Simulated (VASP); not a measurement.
# NbTe2 in VASP: a series of runs

NbTe2 is run at these levels: PBEsol+D4; tasks: single point.

Everything below comes from runs of VASP 6.6.1. Logs are shortened: lines on timing, memory, paths and dates and some standing lists are left out, and cuts for length are marked.

## Step 1: The cell of the first run

The structure is trigonal, space group P-3m1 (No. 164). The conventional cell has a = 3.720 Å, b = 3.720 Å, c = 7.148 Å, α = 90.00°, β = 90.00°, γ = 120.00°. Nb (site symmetry -3m) has 6 Te at 2.81 Å and 6 Nb at 3.72 Å within 3.8 Å. Within 3.8 Å of Te (site symmetry 3m) lie 3 Nb at 2.81 Å and 6 Te at 3.72 Å.

## Step 2: Single point, PBEsol+D4

Contents of INCAR:

```
PREC = Accurate
ENCUT = 520
EDIFF = 1E-7
ISMEAR = 1
SIGMA = 0.1
LREAL = F
LASPH = T
NELM = 60
ALGO = Normal
ISIF = 2
LWAVE = F
LCHARG = F
GGA = PS
IVDW = 13
NBANDS = 20
```

Contents of KPOINTS:

```
regular mesh
0
Gamma
  11 11 5
```

Contents of POSCAR:

```
NbTe2
1.0
    3.7204640000      0.0000000000      0.0000000000
   -1.8602320000      3.2220160000      0.0000000000
    0.0000000000      0.0000000000      7.1482660000
Nb Te
1 2
Direct
    0.0000000000      0.0000000000      0.0000000000
    0.6666666667      0.3333333333      0.7456320000
    0.3333333333      0.6666666667      0.2543680000
```

Potentials or basis: VASP PAW PBE potentials, release 64 (Nb_sv, Te).

Command:

```console
> cat potpaw_PBE.64/Nb_sv/POTCAR potpaw_PBE.64/Te/POTCAR > POTCAR
> mpirun -np 1 vasp_std > vasp.out
```

OUTCAR:

```text
PREC = Accurate
   ENCUT = 520
   EDIFF = 1E-7
   ISMEAR = 1
   LREAL = F
   LASPH = T
   NELM = 60
   ISIF = 2
   GGA = PS
   IVDW = 13

 ion  position               nearest neighbor table
   1  0.000  0.000  0.000-   3 2.81   2 2.81   3 2.81   2 2.81   2 2.81   3 2.81
   2  0.667  0.333  0.746-   1 2.81   1 2.81   1 2.81
   3  0.333  0.667  0.254-   1 2.81   1 2.81   1 2.81

  LATTYP: Found a hexagonal cell.
 ALAT       =     3.7204640000
 C/A-ratio  =     1.9213372311

  Lattice vectors:

 A1 = (   3.7204640000,   0.0000000000,   0.0000000000)
 A2 = (  -1.8602320000,   3.2220160000,   0.0000000000)
 A3 = (   0.0000000000,   0.0000000000,   7.1482660000)

Analysis of symmetry for initial positions (statically):
=====================================================================
 Subroutine PRICEL returns:
 Original cell was already a primitive cell.

 Routine SETGRP: Setting up the symmetry group for a
 hexagonal supercell.

 Subroutine GETGRP returns: Found 12 space group operations
 (whereof 12 operations were pure point group operations)
 out of a pool of 24 trial point group operations.

The static configuration has the point symmetry D_3d.

Analysis of symmetry for dynamics (positions and initial velocities):
=====================================================================
 Subroutine PRICEL returns:
 Original cell was already a primitive cell.

 Routine SETGRP: Setting up the symmetry group for a
 hexagonal supercell.

 Subroutine GETGRP returns: Found 12 space group operations
 (whereof 12 operations were pure point group operations)
 out of a pool of 24 trial point group operations.

The dynamic configuration has the point symmetry D_3d.

 Subroutine INISYM returns: Found 12 space group operations
 (whereof 12 operations are pure point group operations),
 and found     1 'primitive' translations

----------------------------------------------------------------------------------------

                                     Primitive cell

  volume of cell :      85.6891

  direct lattice vectors                    reciprocal lattice vectors
     3.720464000  0.000000000  0.000000000     0.268783679  0.155182345  0.000000000
    -1.860232000  3.222016000  0.000000000     0.000000000  0.310364691  0.000000000
     0.000000000  0.000000000  7.148266000     0.000000000  0.000000000  0.139894067

  length of vectors
     3.720464000  3.720463707  7.148266000     0.310364667  0.310364691  0.139894067

  position of ions in fractional coordinates (direct lattice)
     0.000000000  0.000000000  0.000000000
     0.666666667  0.333333333  0.745632000
     0.333333333  0.666666667  0.254368000

  ion indices of the primitive-cell ions
   primitive index   ion index
                 1           1
                 2           2
                 3           3

----------------------------------------------------------------------------------------

 KPOINTS: regular mesh

Automatic generation of k-mesh.
 Grid dimensions read from file:
 generate k-points for:   11   11    5

 Generating k-lattice:

  Cartesian coordinates                     Fractional coordinates (reciprocal lattice)
     0.024434880  0.014107486  0.000000000     0.090909091  0.000000000  0.000000000
     0.000000000  0.028214972  0.000000000     0.000000000  0.090909091  0.000000000
     0.000000000  0.000000000  0.027978813     0.000000000  0.000000000  0.200000000

  Length of vectors
     0.028214970  0.028214972  0.027978813

  Shift w.r.t. Gamma in fractional coordinates (k-lattice)
     0.000000000  0.000000000  0.000000000

 Subroutine IBZKPT returns following result:
 ===========================================

 Found     68 irreducible k-points:

 Following reciprocal coordinates:
            Coordinates               Weight
  0.000000  0.000000  0.000000      1.000000
  0.090909 -0.000000  0.000000      6.000000
  0.181818  0.000000  0.000000      6.000000
  0.272727 -0.000000  0.000000      6.000000
  0.363636  0.000000  0.000000      6.000000
  0.454545  0.000000  0.000000      6.000000
[... 16 lines left out ...]
  0.000000  0.272727  0.200000      6.000000
  0.363636  0.000000  0.200000      6.000000
 [... further k-points ...]
   k-points           NKPTS =     68   k-points in BZ     NKDIM =     68   number of bands    NBANDS=     20
   number of dos      NEDOS =    301   number of ions     NIONS =      3
   total plane-waves  NPLWV =  42336
   dimension x,y,z NGX =    28 NGY =   28 NGZ =   54
   dimension x,y,z NGXF=    56 NGYF=   56 NGZF=  108
   ions per type =               1   2
   NGX,Y,Z   is equivalent  to a cutoff of  12.51, 12.51, 12.56 a.u.
   NGXF,Y,Z  is equivalent  to a cutoff of  25.02, 25.02, 25.12 a.u.
 SYSTEM =  unknown system
   PREC   = accura    normal or accurate (medium, high low for compatibility)
   ISTART =      0    job   : 0-new  1-cont  2-samecut
   ICHARG =      2    charge: 1-file 2-atom 10-const
   ISPIN  =      1    spin polarized calculation?
   LNONCOLLINEAR =      F non collinear calculations
   LSORBIT =      F    spin-orbit coupling
   LASPH  =      T    aspherical Exc in radial PAW
   ENCUT  =  520.0 eV  38.22 Ry    6.18 a.u.   6.92  6.92 13.29*2*pi/ulx,y,z
   NELM   =     60;   NELMIN=  2; NELMDL= -5     # of ELM steps
   EDIFF  = 0.1E-06   stopping-criterion for ELM
   LREAL  =      F    real-space projection
   EDIFFG = 0.1E-05   stopping-criterion for IOM
   NSW    =      0    number of steps for IOM
   IBRION =     -1    ionic relax: 0-MD 1-quasi-New 2-CG
   NFREE  =      0    steps in history (QN), initial steepest desc. (CG)
   ISIF   =      2    stress and relaxation
   ISYM   =      2    0-nonsym 1-usesym 2-fastsym
   POTIM  = 0.5000    time-step for ionic-motion
   TEBEG  =    0.0;   TEEND  =   0.0 temperature during run
   PSTRESS=    0.0 pullay stress
   NELECT =      25.0000    total number of electrons
   NUPDOWN=      -1.0000    fix difference up-down
   EMIN   =  10.00;   EMAX   =-10.00  energy-range for DOS
   EFERMI =   0.00;   METHOD = LEGACY
   ISMEAR =     1;   SIGMA  =   0.10  broadening in eV -4-tet -1-fermi 0-gaus
   EFERMI_NEDOS =   21; number of points for ismear=-14 and -15
   IALGO  =     38    algorithm
   IMIX   =      4    mixing-type and parameters
     AMIX     =   0.40;   BMIX     =  1.00
     AMIX_MAG =   1.60;   BMIX_MAG =  1.00
  volume/ion in A,a.u.               =      28.56       192.75
  Fermi-wavevector in a.u.,A,eV,Ry     =   1.085791  2.051848 16.040488  1.178943
  Thomas-Fermi vector in A             =   2.221913
   LORBIT       =      0    0 simple, 1 ext, 2 COOP (PROOUT), +10 PAW based schemes
   GGA     = PS    functional components
   LHFCALC =     F    Hartree Fock is set to
   AEXX    =    0.0000 exact exchange contribution
   IVDW    =    13    specifies the selected vdW correction
   LEPSILON=     F    determine dielectric tensor
   LRPA    =     F    only Hartree local field effects (RPA)
 non-spin polarized calculation
 Methfessel and Paxton  Order N= 1 SIGMA  =   0.10
  energy-cutoff  :      520.00
  volume of cell :       85.69
 maximum number of plane-waves:      2321
   NGX = 13   NGY = 13   NGZ = 27

 number of electron      24.9999999 magnetization

 Free energy of the ion-electron system (eV)
  ---------------------------------------------------
  ext. energy  EPLUGINS =         0.00000000
  ---------------------------------------------------
  free energy    TOTEN  =       -19.23536079 eV

  energy without entropy =      -19.23324986  energy(sigma->0) =      -19.23465715

 E-fermi :   6.9237     XC(G=0):  -9.9287

 val. band max:        6.9224844640   @ k =   0.1818   0.0909   0.2000
 cond. band min:       6.9249535627   @ k =   0.0000   0.0000   0.4000
 fundamental gap:      0.0024690987
 Fermi energy:         6.9237398558

 k-point     1 :       0.0000    0.0000    0.0000
  band No.  band energies     occupation
      1     -48.4252      2.00000
      2     -24.4957      2.00000
      3     -24.4957      2.00000
      4     -24.4620      2.00000
      5      -5.5762      2.00000
      6      -4.4415      2.00000
[... 12 lines left out ...]
     19      12.1302      0.00000
     20      14.8966      0.00000

 k-point     2 :       0.0909   -0.0000    0.0000
  band No.  band energies     occupation
      1     -48.4246      2.00000
      2     -24.5052      2.00000
      3     -24.4979      2.00000
      4     -24.4598      2.00000
      5      -5.4768      2.00000
      6      -4.3951      2.00000
[... 12 lines left out ...]
     19      12.7867      0.00000
     20      14.5658      0.00000

 k-point     3 :       0.1818    0.0000    0.0000
  band No.  band energies     occupation
      1     -48.4228      2.00000
      2     -24.5306      2.00000
      3     -24.5037      2.00000
      4     -24.4539      2.00000
      5      -5.1909      2.00000
      6      -4.2648      2.00000
[... 12 lines left out ...]
     19      13.3922      0.00000
     20      14.7136      0.00000

 k-point     4 :       0.2727   -0.0000    0.0000
  band No.  band energies     occupation
      1     -48.4206      2.00000
      2     -24.5636      2.00000
      3     -24.5113      2.00000
      4     -24.4462      2.00000
      5      -4.7625      2.00000
      6      -4.0787      2.00000
[... 12 lines left out ...]
     19      13.0136      0.00000
     20      13.5465      0.00000

 k-point     5 :       0.3636    0.0000    0.0000
  band No.  band energies     occupation
      1     -48.4185      2.00000
      2     -24.5937      2.00000
      3     -24.5183      2.00000
      4     -24.4391      2.00000
      5      -4.2901      2.00000
      6      -3.8841      2.00000
[... 12 lines left out ...]
     19      12.3868      0.00000
     20      13.2148      0.00000
[... 353 lines left out ...]
      6      -4.3479      2.00000
[... 12 lines left out ...]
     19      13.2984      0.00000
     20      14.2343      0.00000

 k-point    22 :       0.2727   -0.0000    0.2000
  band No.  band energies     occupation
      1     -48.4206      2.00000
      2     -24.5636      2.00000
      3     -24.5113      2.00000
      4     -24.4462      2.00000
      5      -4.6891      2.00000
      6      -4.1774      2.00000
[... 12 lines left out ...]
     19      13.2633      0.00000
     20      13.6073      0.00000

 k-point    23 :       0.0000    0.2727    0.2000
  band No.  band energies     occupation
      1     -48.4206      2.00000
      2     -24.5636      2.00000
      3     -24.5113      2.00000
      4     -24.4462      2.00000
      5      -4.7319      2.00000
      6      -4.1172      2.00000
[... 12 lines left out ...]
     19      12.5803      0.00000
     20      14.7587      0.00000

 k-point    24 :       0.3636    0.0000    0.2000
  band No.  band energies     occupation
      1     -48.4185      2.00000
      2     -24.5937      2.00000
      3     -24.5183      2.00000
      4     -24.4391      2.00000
      5      -4.1968      2.00000
      6      -3.9933      2.00000
[... 12 lines left out ...]
     19      12.5833      0.00000
     20      13.1070      0.00000

 [... further k-points ...]

------------------------ aborting loop because EDIFF is reached ----------------------------------------

  DFT-D4 for vdW energy calculation

  Edisp (eV):   -0.74277

  FORCE on cell =-STRESS in cart. coord.  units (eV):
  Direction    XX          YY          ZZ          XY          YZ          ZX
  --------------------------------------------------------------------------------------
  -------------------------------------------------------------------------------------
  Total      -2.78528    -2.78528    -2.04609    -0.00000     0.00000     0.00000
  in kB     -52.07793   -52.07792   -38.25695    -0.00000     0.00000     0.00000
  external pressure =      -47.47 kB  Pullay stress =        0.00 kB

 VOLUME and BASIS-vectors are now :
 -----------------------------------------------------------------------------
  energy-cutoff  :      520.00
  volume of cell :       85.69
      direct lattice vectors                 reciprocal lattice vectors
     3.720464000  0.000000000  0.000000000     0.268783679  0.155182345  0.000000000
    -1.860232000  3.222016000  0.000000000     0.000000000  0.310364691  0.000000000
     0.000000000  0.000000000  7.148266000     0.000000000  0.000000000  0.139894067

 POSITION                                       TOTAL-FORCE (eV/Angst)
 -----------------------------------------------------------------------------------
      0.00000      0.00000      0.00000        -0.000000      0.000000     -0.000000
      1.86023      1.07401      5.32998         0.000000      0.000000      0.151211
     -0.00000      2.14801      1.81829        -0.000000      0.000000     -0.151211
 -----------------------------------------------------------------------------------
    total drift:                               -0.000000     -0.000000      0.000000

  FREE ENERGIE OF THE ION-ELECTRON SYSTEM (eV)
  ---------------------------------------------------
  free  energy   TOTEN  =       -19.9781305995 eV

  energy  without entropy=      -19.9760196721  energy(sigma->0) =      -19.97742696
```

It took 3 min on 1 thread of Oxide Virtual Turin-like, shared host; peak memory 0.23 GiB.

What came out:

```
Free energy                : -19.9781 eV
Pressure                   : -4.7 GPa
Largest force              : 0.151 eV/Å
Band gap on the k mesh     : zero (an odd number of electrons rules out a gap without spin polarisation)
Dispersion energy per atom : -0.248 eV
```

Forces on the atoms (eV/Å):
```
Nb   0.000  0.000  0.000
Te   0.000  0.000  0.151
Te   0.000  0.000 -0.151
```

Levels at points of the mesh, in eV from the Fermi level:
```
           k point  band 10  band 11  band 12  band 13  band 14  band 15  band 16  band 17
(0.00, 0.00, 0.00)    -0.64    -0.45     0.01     0.01     0.98     0.98     3.52     3.52
```

Caveat: the cell stands under tension; the PAW data sets were made with another functional, which shifts forces and pressure a little; spin-orbit coupling is left out, which moves the levels of the heavy elements.

## Step 3: Single point, PBEsol+D4

Contents of INCAR:

```
SYSTEM = NbTe2
ALGO = Normal
EDIFF = 1E-6
ENCUT = 520
GGA = PS
ISIF = 2
ISMEAR = 1
IVDW = 13
LASPH = .TRUE.
LCHARG = .FALSE.
LREAL = .FALSE.
LWAVE = .FALSE.
NBANDS = 20
NELM = 80
PREC = Accurate
SIGMA = 0.1
```

Contents of KPOINTS:

```
k-points
0
G
  11 11 5
  0 0 0
```

Contents of POSCAR:

```
NbTe2
1.0
    3.7204640000     -0.0186023200      0.0000000000
   -1.8763420800      3.2313171600      0.0000000000
    0.0000000000      0.0000000000      7.1482660000
Nb Te
1 2
Direct
    0.0000000000      0.0000000000      0.0000000000
    0.6666666667      0.3333333333      0.7456320000
    0.3333333333      0.6666666667      0.2543680000
```

Potentials or basis: VASP PAW PBE potentials, release 64 (Nb_sv, Te).

Command:

```console
> cat potpaw_PBE.64/Nb_sv/POTCAR potpaw_PBE.64/Te/POTCAR > POTCAR
> mpirun -np 1 vasp_std > vasp.out
```

OUTCAR:

```text
SYSTEM = NbTe2
   EDIFF = 1E-6
   ENCUT = 520
   GGA = PS
   ISIF = 2
   ISMEAR = 1
   IVDW = 13
   LASPH = .TRUE.
   LREAL = .FALSE.
   NELM = 80
   PREC = Accurate

 ion  position               nearest neighbor table
   1  0.000  0.000  0.000-   2 2.81   3 2.81   2 2.81   3 2.81   2 2.82   3 2.82
   2  0.667  0.333  0.746-   1 2.81   1 2.81   1 2.82
   3  0.333  0.667  0.254-   1 2.81   1 2.81   1 2.82

  LATTYP: Found a simple monoclinic cell.
 ALAT       =     3.7043653031
[... 748 lines left out ...]

  DFT-D4 for vdW energy calculation

  Edisp (eV):   -0.74278

  FORCE on cell =-STRESS in cart. coord.  units (eV):
  Direction    XX          YY          ZZ          XY          YZ          ZX
  --------------------------------------------------------------------------------------
  -------------------------------------------------------------------------------------
  Total      -2.78793    -2.79093    -2.05208     0.20669    -0.00266    -0.11782
  in kB     -52.12879   -52.18483   -38.36981     3.86469    -0.04976    -2.20310
  external pressure =      -47.56 kB  Pullay stress =        0.00 kB

 VOLUME and BASIS-vectors are now :
 -----------------------------------------------------------------------------
  energy-cutoff  :      520.00
  volume of cell :       85.69
      direct lattice vectors                 reciprocal lattice vectors
     3.720464000 -0.018602320  0.000000000     0.269566329  0.156530177  0.000000000
    -1.876342080  3.231317160  0.000000000     0.001551862  0.310372450  0.000000000
     0.000000000  0.000000000  7.148266000     0.000000000  0.000000000  0.139894067

 POSITION                                       TOTAL-FORCE (eV/Angst)
 -----------------------------------------------------------------------------------
      0.00000      0.00000      0.00000         0.000000      0.000000      0.000000
      1.85486      1.06470      5.32998         0.031175      0.000545      0.149761
     -0.01074      2.14801      1.81829        -0.031175     -0.000545     -0.149761
 -----------------------------------------------------------------------------------
    total drift:                               -0.000000     -0.000000      0.000000

  FREE ENERGIE OF THE ION-ELECTRON SYSTEM (eV)
  ---------------------------------------------------
  free  energy   TOTEN  =       -19.9771686877 eV

  energy  without entropy=      -19.9751821044  energy(sigma->0) =      -19.97650649
```

stdout:

```text
POSCAR found type information on POSCAR NbTe
 POSCAR found :  2 types and       3 ions
 scaLAPACK will be used
 -----------------------------------------------------------------------------
|                                                                             |
|                                                                             |
|     You enforced a specific xc type in the INCAR file but a different       |
|     I HOPE YOU KNOW WHAT YOU ARE DOING!                                     |
|                                                                             |
 -----------------------------------------------------------------------------

 LDA part: xc-table for (Slater+PW92), standard interpolation
 POSCAR, INCAR and KPOINTS ok, starting setup
 FFT: planning ... GRIDC
 FFT: planning ... GRID_SOFT
 FFT: planning ... GRID
 WAVECAR not read
 entering main loop
```

Wall time 9.4 min (1 thread of Oxide Virtual Turin-like, shared host); peak memory 0.54 GiB.

What came out:

| Quantity | Value |
| --- | --- |
| Free energy | -19.9772 eV |
| Pressure | -4.8 GPa |
| Largest force | 0.153 eV/Å |
| Band gap on the k mesh | zero (an odd number of electrons rules out a gap without spin polarisation) |
| Dispersion energy per atom | -0.248 eV |

Forces in eV/Å, atoms in the order of the input:
```
Nb   0.000  0.000  0.000
Te   0.031  0.001  0.150
Te  -0.031 -0.001 -0.150
```

Stress tensor (GPa, compression positive):
```
-5.21  0.39 -0.22
 0.39 -5.22  0.00
-0.22  0.00 -3.84
```

Caveat: the cell stands under tension; the PAW data sets were made with another functional, which shifts forces and pressure a little; spin-orbit coupling is left out, which moves the levels of the heavy elements.

(Continued in part 2 of 2.)
